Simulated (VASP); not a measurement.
# YSb: energy above the lowest point against volume scale, fitted and tested on a withheld row

System: YSb, 1 Y and 1 Sb in the cell, space group Fm-3m. From the study “YSb with SCAN: from relaxation to properties”.

Method: SCAN; plane waves and PAW (Y_sv, Sb) (VASP 6.6.1). Settings shared by all rows: PAW datasets (Y_sv, Sb), PAW release PBE 64, 8×8×8 k-mesh, ENCUT 400 eV, ISMEAR 0, SIGMA 0.05 eV. The k-sampling is coarse for a metal, so the Fermi level, pressures and the shape of the cell carry errors. No search among competing phases was made, and a listed structure need not be the one stable at ambient conditions. All values are for a static lattice at zero temperature.

Results; the value marked ? is withheld:

| volume scale | energy above the lowest point (meV/atom) |
| --- | --- |
| 0.94 | 25.44 |
| 0.96 | 11.62 |
| 0.98 | 3.35 |
| 1 | 0.00 |
| 1.02 | 1.40 |
| 1.04 | 6.82 |
| 1.06 | ? |

What energy above the lowest point should the row at volume scale = 1.06 hold? Fit a suitable law to the other rows.

**Law.** Energy against volume follows the Birch–Murnaghan form, which is a polynomial in the Eulerian strain: third order, a cubic in t = (V/1)^(−2/3) − 1. In symbols, E = c0 + c1 t + c2 t² + c3 t³, with energy above the lowest point in meV/atom.

**Fit.** Least squares on 6 rows gives c0 = 0.053206, c1 = 68.3406, c2 = 12774.6 and c3 = -1939.72.

| volume scale | t | computed | fit | computed − fit |
| --- | --- | --- | --- | --- |
| 0.94 | 0.042113 | 25.44 | 25.442 | -0.002 |
| 0.96 | 0.027588 | 11.62 | 11.621 | -0.001 |
| 0.98 | 0.01356 | 3.35 | 3.324 | 0.026 |
| 1 | 0 | 0.00 | 0.053 | -0.053 |
| 1.02 | -0.013115 | 1.40 | 1.359 | 0.041 |
| 1.04 | -0.025808 | 6.82 | 6.832 | -0.012 |

The slope vanishes at t = -0.002673, so the minimum lies at V = 1 × (1 + t)^(−3/2) = 1.004.

**Prediction.** At volume scale = 1.06, t = -0.038101, so the law predicts 16.101 meV/atom. The computed value is 15.87 meV/atom, 0.231 below the prediction. The row lies beyond the fitted rows, so this is an extrapolation. The miss is 7.7 times the rms residual of the fit, 0.030.

Measured cost of this study's runs, whether or not they are used above (VASP, SCF, SCAN, YSb, 2 atoms, k-mesh 8×8×8, cutoff 400 eV): 7 runs, 53 to 73 s each, on 2 MPI ranks of AMD EPYC 7R43 (Zen 3), shared host.

[Hosts, paths, dates, database ids (printed as entryN), source tags and the programs' standing remarks are cut or masked in the printed files.]

[A measured line is paired with the nearest computed mode of its activity, which favours agreement.]

[In band tables of VASP the shares of atoms and orbitals are scaled to a sum of 1 inside the atoms' spheres.]
